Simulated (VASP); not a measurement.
# Al16P16O (a cell with a defect) in VASP: further runs

The runs below take Al16P16O (a cell with a defect) through single point, relaxation of the atoms, with PBE.

Everything below comes from runs of VASP 6.6.1. Logs are shortened: lines on timing, memory, paths and dates and some standing lists are left out, and cuts for length are marked.

### Step 1. The cell of the first run

The cell holds a defect, 33 atoms: a = 9.539 Å, b = 9.539 Å, c = 9.539 Å, α = 109.47°, β = 109.47°, γ = 109.47°.

### Step 2. Single point, PBE (with an interstitial atom, then relaxed in part)

The input, INCAR:

```
PREC     = Accurate       # precision mode
ENCUT    = 520            # plane-wave cutoff, eV
EDIFF    = 1E-6           # SCF threshold, eV
ISMEAR   = 0              # smearing method
SIGMA    = 0.01           # smearing width, eV
LREAL    = Auto         
LASPH    = True           # aspherical terms in the spheres
NELM     = 120            # most SCF steps
ALGO     = Normal         # electronic algorithm
ISIF     = 2              # what is computed and relaxed
LWAVE    = False          # write WAVECAR
LCHARG   = False          # write CHGCAR
GGA      = PE             # functional
NBANDS   = 89             # bands
GGA_COMPAT= False
```

The input, KPOINTS:

```
Automatic mesh
0
Gamma
  2 2 2
  0.5 0.5 0.5
```

The input, POSCAR:

```
Al16P16O
1.0
   -5.5073398843      5.5073398843     -5.5073398843
    5.5073398843     -5.5073398843     -5.5073398843
   -5.5073398843     -5.5073398843      5.5073398843
Al P O
16 16 1
Direct
    0.4906830650      0.2416566944      0.2416566944
    0.2416566944      0.2416566944      0.4906830650
   -0.0009736294      0.2583433056      0.7500000000
    0.7500000000     -0.0009736294      0.2583433056
    0.7500000000      0.2583433056     -0.0009736294
    0.5009736294      0.0093169350      0.5009736294
    0.2583433056     -0.0009736294      0.7500000000
   -0.0009736294      0.7500000000      0.2583433056
    0.9543674065      0.9543674065      0.9543674065
    0.7500000000      0.7500000000      0.5456325935
    0.5456325935      0.7500000000      0.7500000000
    0.2416566944      0.4906830650      0.2416566944
    0.2583433056      0.7500000000     -0.0009736294
    0.0093169350      0.5009736294      0.5009736294
    0.7500000000      0.5456325935      0.7500000000
    0.5009736294      0.5009736294      0.0093169350
    0.5000000000      0.0000000000      0.2500000000
    0.2500000000      0.0000000000      0.5000000000
    0.0152381966      0.0152381966      0.7500000000
    0.7500000000      0.7500000000      0.2616491962
    0.7500000000      0.0152381966      0.0152381966
    0.4847618034      0.7500000000      0.4847618034
    0.2616491962      0.7500000000      0.7500000000
    0.0000000000      0.5000000000      0.2500000000
    0.0152381966      0.7500000000      0.0152381966
    0.7500000000      0.4847618034      0.4847618034
    0.4847618034      0.4847618034      0.7500000000
    0.2383508038      0.2383508038      0.2383508038
    0.2500000000      0.5000000000      0.0000000000
    0.0000000000      0.2500000000      0.5000000000
    0.7500000000      0.2616491962      0.7500000000
    0.5000000000      0.2500000000      0.0000000000
    0.7500000000      0.7500000000      0.7500000000
```

Potentials or basis: VASP PAW PBE potentials, release 64 (Al, P, O).

On the command line:

```bash
$ cat potpaw_PBE.64/Al/POTCAR potpaw_PBE.64/P/POTCAR potpaw_PBE.64/O/POTCAR > POTCAR
$ mpirun -np 1 vasp_std > vasp.out
```

OUTCAR:

```text
PREC = Accurate
   ENCUT = 520
   EDIFF = 1E-6
   ISMEAR = 0
   LREAL = Auto
   LASPH = True
   NELM = 120
   ISIF = 2
   GGA = PE

 ion  position               nearest neighbor table
   1  0.491  0.242  0.242-  17 2.36  32 2.36  26 2.38  28 2.39
   2  0.242  0.242  0.491-  18 2.36  30 2.36  27 2.38  28 2.39
   3  0.999  0.258  0.750-  29 2.36  30 2.36  19 2.38  31 2.39
   4  0.750  0.999  0.258-  17 2.36  30 2.36  21 2.38  20 2.39
   5  0.750  0.258  0.999-  24 2.36  32 2.36  21 2.38  31 2.39
   6  0.501  0.009  0.501-  17 2.36  18 2.36  22 2.38  31 2.39
   7  0.258  0.999  0.750-  18 2.36  32 2.36  19 2.38  23 2.39
   8  0.999  0.750  0.258-  18 2.36  24 2.36  25 2.38  20 2.39
   9  0.954  0.954  0.954-  33 1.95  21 2.40  25 2.40  19 2.40  28 2.71  15 3.18  10 3.18  11 3.18

  10  0.750  0.750  0.546-  33 1.95  22 2.40  26 2.40  19 2.40  20 2.71  15 3.18   9 3.18  11 3.18

  11  0.546  0.750  0.750-  33 1.95  22 2.40  27 2.40  21 2.40  23 2.71  15 3.18   9 3.18  10 3.18

  12  0.242  0.491  0.242-  24 2.36  29 2.36  22 2.38  28 2.39
  13  0.258  0.750  0.999-  17 2.36  29 2.36  25 2.38  23 2.39
  14  0.009  0.501  0.501-  24 2.36  30 2.36  26 2.38  23 2.39
  15  0.750  0.546  0.750-  33 1.95  26 2.40  27 2.40  25 2.40  31 2.71  11 3.18   9 3.18  10 3.18

  16  0.501  0.501  0.009-  29 2.36  32 2.36  27 2.38  20 2.39
  17  0.500  0.000  0.250-   1 2.36   4 2.36   6 2.36  13 2.36
  18  0.250  0.000  0.500-   2 2.36   6 2.36   7 2.36   8 2.36
  19  0.015  0.015  0.750-   3 2.38   7 2.38   9 2.40  10 2.40
  20  0.750  0.750  0.262-   4 2.39   8 2.39  16 2.39  10 2.71
  21  0.750  0.015  0.015-   4 2.38   5 2.38   9 2.40  11 2.40
[... 10 lines left out ...]
  32  0.500  0.250  0.000-   1 2.36   5 2.36   7 2.36  16 2.36
  33  0.750  0.750  0.750-   9 1.95  10 1.95  11 1.95  15 1.95

  LATTYP: Found a body centered cubic cell.
 ALAT       =    11.0146797686

  Lattice vectors:

 A1 = (  -5.5073398843,   5.5073398843,  -5.5073398843)
 A2 = (   5.5073398843,  -5.5073398843,  -5.5073398843)
 A3 = (  -5.5073398843,  -5.5073398843,   5.5073398843)

Analysis of symmetry for initial positions (statically):
=====================================================================
 Subroutine PRICEL returns:
 Original cell was already a primitive cell.

 Routine SETGRP: Setting up the symmetry group for a
 body centered cubic supercell.

 Subroutine GETGRP returns: Found 24 space group operations
 (whereof  6 operations were pure point group operations)
 out of a pool of 48 trial point group operations.

The static configuration has the point symmetry C_3v.
 The point group associated with its full space group is T_d .

Analysis of symmetry for dynamics (positions and initial velocities):
=====================================================================
 Subroutine PRICEL returns:
 Original cell was already a primitive cell.

 Routine SETGRP: Setting up the symmetry group for a
 body centered cubic supercell.

 Subroutine GETGRP returns: Found 24 space group operations
 (whereof  6 operations were pure point group operations)
 out of a pool of 48 trial point group operations.

The dynamic configuration has the point symmetry C_3v.
 The point group associated with its full space group is T_d .

 Subroutine INISYM returns: Found 24 space group operations
 (whereof  6 operations are pure point group operations),
 and found     1 'primitive' translations

----------------------------------------------------------------------------------------

                                     Primitive cell

  volume of cell :     668.1679

  direct lattice vectors                    reciprocal lattice vectors
    -5.507339884  5.507339884 -5.507339884    -0.090787932  0.000000000 -0.090787932
     5.507339884 -5.507339884 -5.507339884     0.000000000 -0.090787932 -0.090787932
    -5.507339884 -5.507339884  5.507339884    -0.090787932 -0.090787932  0.000000000

  length of vectors
     9.538992494  9.538992494  9.538992494     0.128393525  0.128393525  0.128393525

  position of ions in fractional coordinates (direct lattice)
     0.490683065  0.241656694  0.241656694
     0.241656694  0.241656694  0.490683065
     0.999026371  0.258343306  0.750000000
     0.750000000  0.999026371  0.258343306
     0.750000000  0.258343306  0.999026371
     0.500973629  0.009316935  0.500973629
[... 25 lines left out ...]
     0.500000000  0.250000000  0.000000000
     0.750000000  0.750000000  0.750000000

  ion indices of the primitive-cell ions
   primitive index   ion index
                 1           1
                 2           2
                 3           3
                 4           4
                 5           5
                 6           6
[... 25 lines left out ...]
                32          32
                33          33

----------------------------------------------------------------------------------------

 KPOINTS: Automatic mesh

Automatic generation of k-mesh.
 Grid dimensions read from file:
 generate k-points for:    2    2    2

 Generating k-lattice:

  Cartesian coordinates                     Fractional coordinates (reciprocal lattice)
    -0.045393966  0.000000000 -0.045393966     0.500000000  0.000000000  0.000000000
     0.000000000 -0.045393966 -0.045393966     0.000000000  0.500000000  0.000000000
    -0.045393966 -0.045393966  0.000000000     0.000000000  0.000000000  0.500000000

  Length of vectors
     0.064196763  0.064196763  0.064196763

  Shift w.r.t. Gamma in fractional coordinates (k-lattice)
     0.500000000  0.500000000  0.500000000

 Subroutine IBZKPT returns following result:
 ===========================================

 Found      2 irreducible k-points:

 Following reciprocal coordinates:
            Coordinates               Weight
  0.250000  0.250000  0.250000      2.000000
 -0.250000  0.250000  0.250000      6.000000
   k-points           NKPTS =      2   k-points in BZ     NKDIM =      2   number of bands    NBANDS=     89
   number of dos      NEDOS =    301   number of ions     NIONS =     33
   total plane-waves  NPLWV = 373248
   dimension x,y,z NGX =    72 NGY =   72 NGZ =   72
   dimension x,y,z NGXF=   144 NGYF=  144 NGZF=  144
   ions per type =              16  16   1
   NGX,Y,Z   is equivalent  to a cutoff of  12.55, 12.55, 12.55 a.u.
   NGXF,Y,Z  is equivalent  to a cutoff of  25.10, 25.10, 25.10 a.u.
 SYSTEM =  unknown system
   PREC   = accura    normal or accurate (medium, high low for compatibility)
   ISTART =      0    job   : 0-new  1-cont  2-samecut
   ICHARG =      2    charge: 1-file 2-atom 10-const
   ISPIN  =      1    spin polarized calculation?
   LNONCOLLINEAR =      F non collinear calculations
   LSORBIT =      F    spin-orbit coupling
   LASPH  =      T    aspherical Exc in radial PAW
   ENCUT  =  520.0 eV  38.22 Ry    6.18 a.u.  17.74 17.74 17.74*2*pi/ulx,y,z
   NELM   =    120;   NELMIN=  2; NELMDL= -5     # of ELM steps
   EDIFF  = 0.1E-05   stopping-criterion for ELM
   LREAL  =      T    real-space projection
   EDIFFG = 0.1E-04   stopping-criterion for IOM
   NSW    =      0    number of steps for IOM
   IBRION =     -1    ionic relax: 0-MD 1-quasi-New 2-CG
   NFREE  =      0    steps in history (QN), initial steepest desc. (CG)
   ISIF   =      2    stress and relaxation
   ISYM   =      2    0-nonsym 1-usesym 2-fastsym
   POTIM  = 0.5000    time-step for ionic-motion
   TEBEG  =    0.0;   TEEND  =   0.0 temperature during run
   PSTRESS=    0.0 pullay stress
   NELECT =     134.0000    total number of electrons
   NUPDOWN=      -1.0000    fix difference up-down
   EMIN   =  10.00;   EMAX   =-10.00  energy-range for DOS
   EFERMI =   0.00;   METHOD = LEGACY
   ISMEAR =     0;   SIGMA  =   0.01  broadening in eV -4-tet -1-fermi 0-gaus
   EFERMI_NEDOS =   21; number of points for ismear=-14 and -15
   IALGO  =     38    algorithm
   IMIX   =      4    mixing-type and parameters
     AMIX     =   0.40;   BMIX     =  1.00
     AMIX_MAG =   1.60;   BMIX_MAG =  1.00
  volume/ion in A,a.u.               =      20.25       136.64
  Fermi-wavevector in a.u.,A,eV,Ry     =   0.958255  1.810840 12.493593  0.918253
  Thomas-Fermi vector in A             =   2.087346
   LORBIT       =      0    0 simple, 1 ext, 2 COOP (PROOUT), +10 PAW based schemes
   GGA     = PE    functional components
   LHFCALC =     F    Hartree Fock is set to
   AEXX    =    0.0000 exact exchange contribution
   IVDW    =     0    specifies the selected vdW correction
   LEPSILON=     F    determine dielectric tensor
   LRPA    =     F    only Hartree local field effects (RPA)
 non-spin polarized calculation
 Gauss-broadening in eV      SIGMA  =   0.01
  energy-cutoff  :      520.00
  volume of cell :      668.17
 maximum number of plane-waves:     18000
 NGX is ok and might be reduce to    70
   NGX = 35   NGY = 35   NGZ = 35

 number of electron     134.0000021 magnetization

 Free energy of the ion-electron system (eV)
  ---------------------------------------------------
  ext. energy  EPLUGINS =         0.00000000
  ---------------------------------------------------
  free energy    TOTEN  =      -170.78942608 eV

  energy without entropy =     -170.78412594  energy(sigma->0) =     -170.78677601

 E-fermi :   4.1885     XC(G=0):  -9.1816

 val. band max:        4.1816301198   @ k =  -0.2500   0.2500   0.2500
 cond. band min:       4.2569586308   @ k =   0.2500   0.2500   0.2500
 fundamental gap:      0.0753285109
 Fermi energy:         4.1884707999

 k-point     1 :       0.2500    0.2500    0.2500
  band No.  band energies     occupation
      1     -14.5148      2.00000
      2      -6.3726      2.00000
      3      -6.3726      2.00000
      4      -6.3726      2.00000
      5      -6.0146      2.00000
      6      -5.2035      2.00000
[... 71 lines left out ...]
     78       7.5085      0.00000
     79       7.5085      0.00000

 k-point     2 :      -0.2500    0.2500    0.2500
  band No.  band energies     occupation
      1     -14.5148      2.00000
      2      -6.6930      2.00000
      3      -6.0339      2.00000
      4      -5.8998      2.00000
      5      -5.8998      2.00000
      6      -5.8331      2.00000
[... 71 lines left out ...]
     78       8.1115      0.00000
     79       8.2019      0.00000
 [bands above 79 left out]

------------------------ aborting loop because EDIFF is reached ----------------------------------------

  FORCE on cell =-STRESS in cart. coord.  units (eV):
  Direction    XX          YY          ZZ          XY          YZ          ZX
  --------------------------------------------------------------------------------------
  -------------------------------------------------------------------------------------
  Total        3.0302367      3.0302367      3.0302367     -0.0000000      0.0000000     -0.0000000
  in kB        7.2661022      7.2661022      7.2661022     -0.0000000      0.0000000     -0.0000000
  external PRESSURE =       7.2661022 kB  Pullay stress =       0.0000000 kB

 VOLUME and BASIS-vectors are now :
 -----------------------------------------------------------------------------
  energy-cutoff  :      520.00
  volume of cell :      668.17
      direct lattice vectors                 reciprocal lattice vectors
    -5.507339884  5.507339884 -5.507339884    -0.090787932  0.000000000 -0.090787932
     5.507339884 -5.507339884 -5.507339884     0.000000000 -0.090787932 -0.090787932
    -5.507339884 -5.507339884  5.507339884    -0.090787932 -0.090787932  0.000000000

 POSITION                                       TOTAL-FORCE (eV/Angst)
 -----------------------------------------------------------------------------------
     -2.70236      0.04059     -2.70236        -0.005412      0.004272     -0.005412
     -2.70236     -2.70236      0.04059        -0.005412     -0.005412      0.004272
     -8.20970     -0.05131     -2.79426        -0.005412      0.005412     -0.004272
     -0.05131     -2.79426     -8.20970         0.005412     -0.004272     -0.005412
     -8.20970     -2.79426     -0.05131        -0.005412     -0.004272      0.005412
     -5.46675     -0.05131     -0.05131         0.004272      0.005412      0.005412
[... 25 lines left out ...]
     -1.37683      1.37683     -4.13050        -0.000000      0.000000     -0.000000
     -4.13050     -4.13050     -4.13050        -0.000000      0.000000     -0.000000
 -----------------------------------------------------------------------------------
    total drift:                                0.000001      0.000001      0.000002

  FREE ENERGIE OF THE ION-ELECTRON SYSTEM (eV)
  ---------------------------------------------------
  free  energy   TOTEN  =      -170.7894260779 eV

  energy  without entropy=     -170.7841259391  energy(sigma->0) =     -170.78677601
```

Wall time 6.5 min (1 thread of Intel Xeon Platinum 8259CL at 2.50GHz (Skylake/Cascade Lake), shared host); peak memory 0.73 GiB.

Results:

| Property | Result |
| --- | --- |
| Free energy | -170.7894 eV |
| Pressure | 0.7 GPa |
| Largest force | 0.017 eV/Å |
| Band gap on the k mesh | zero (bands 67 and 68 overlap by 0.08 eV) |

Forces on the atoms (eV/Å):
```
Al  -0.005  0.004 -0.005
Al  -0.005 -0.005  0.004
Al  -0.005  0.005 -0.004
Al   0.005 -0.004 -0.005
Al  -0.005 -0.004  0.005
Al   0.004  0.005  0.005
Al   0.005 -0.005 -0.004
Al  -0.004  0.005 -0.005
Al  -0.010 -0.010 -0.010
Al   0.010  0.010 -0.010
Al   0.010 -0.010  0.010
Al   0.004 -0.005 -0.005
Al  -0.004 -0.005  0.005
Al   0.005  0.004  0.005
Al  -0.010  0.010  0.010
Al   0.005  0.005  0.004
P    0.000  0.000  0.000
P    0.000  0.000  0.000
P    0.000  0.000 -0.017
P   -0.004 -0.004  0.004
P    0.000 -0.017  0.000
P    0.017  0.000  0.000
P   -0.004  0.004 -0.004
P    0.000  0.000  0.000
P   -0.017  0.000  0.000
P    0.000  0.017  0.000
P    0.000  0.000  0.017
P    0.004  0.004  0.004
P    0.000  0.000  0.000
P    0.000  0.000  0.000
P    0.004 -0.004 -0.004
P    0.000  0.000  0.000
O    0.000  0.000  0.000
```

Caveat: the k points lie up to 0.40 Å⁻¹ apart; the cell differs from its parent crystal (with an interstitial atom, then relaxed in part).

(Part 1 of 2 ends here.)
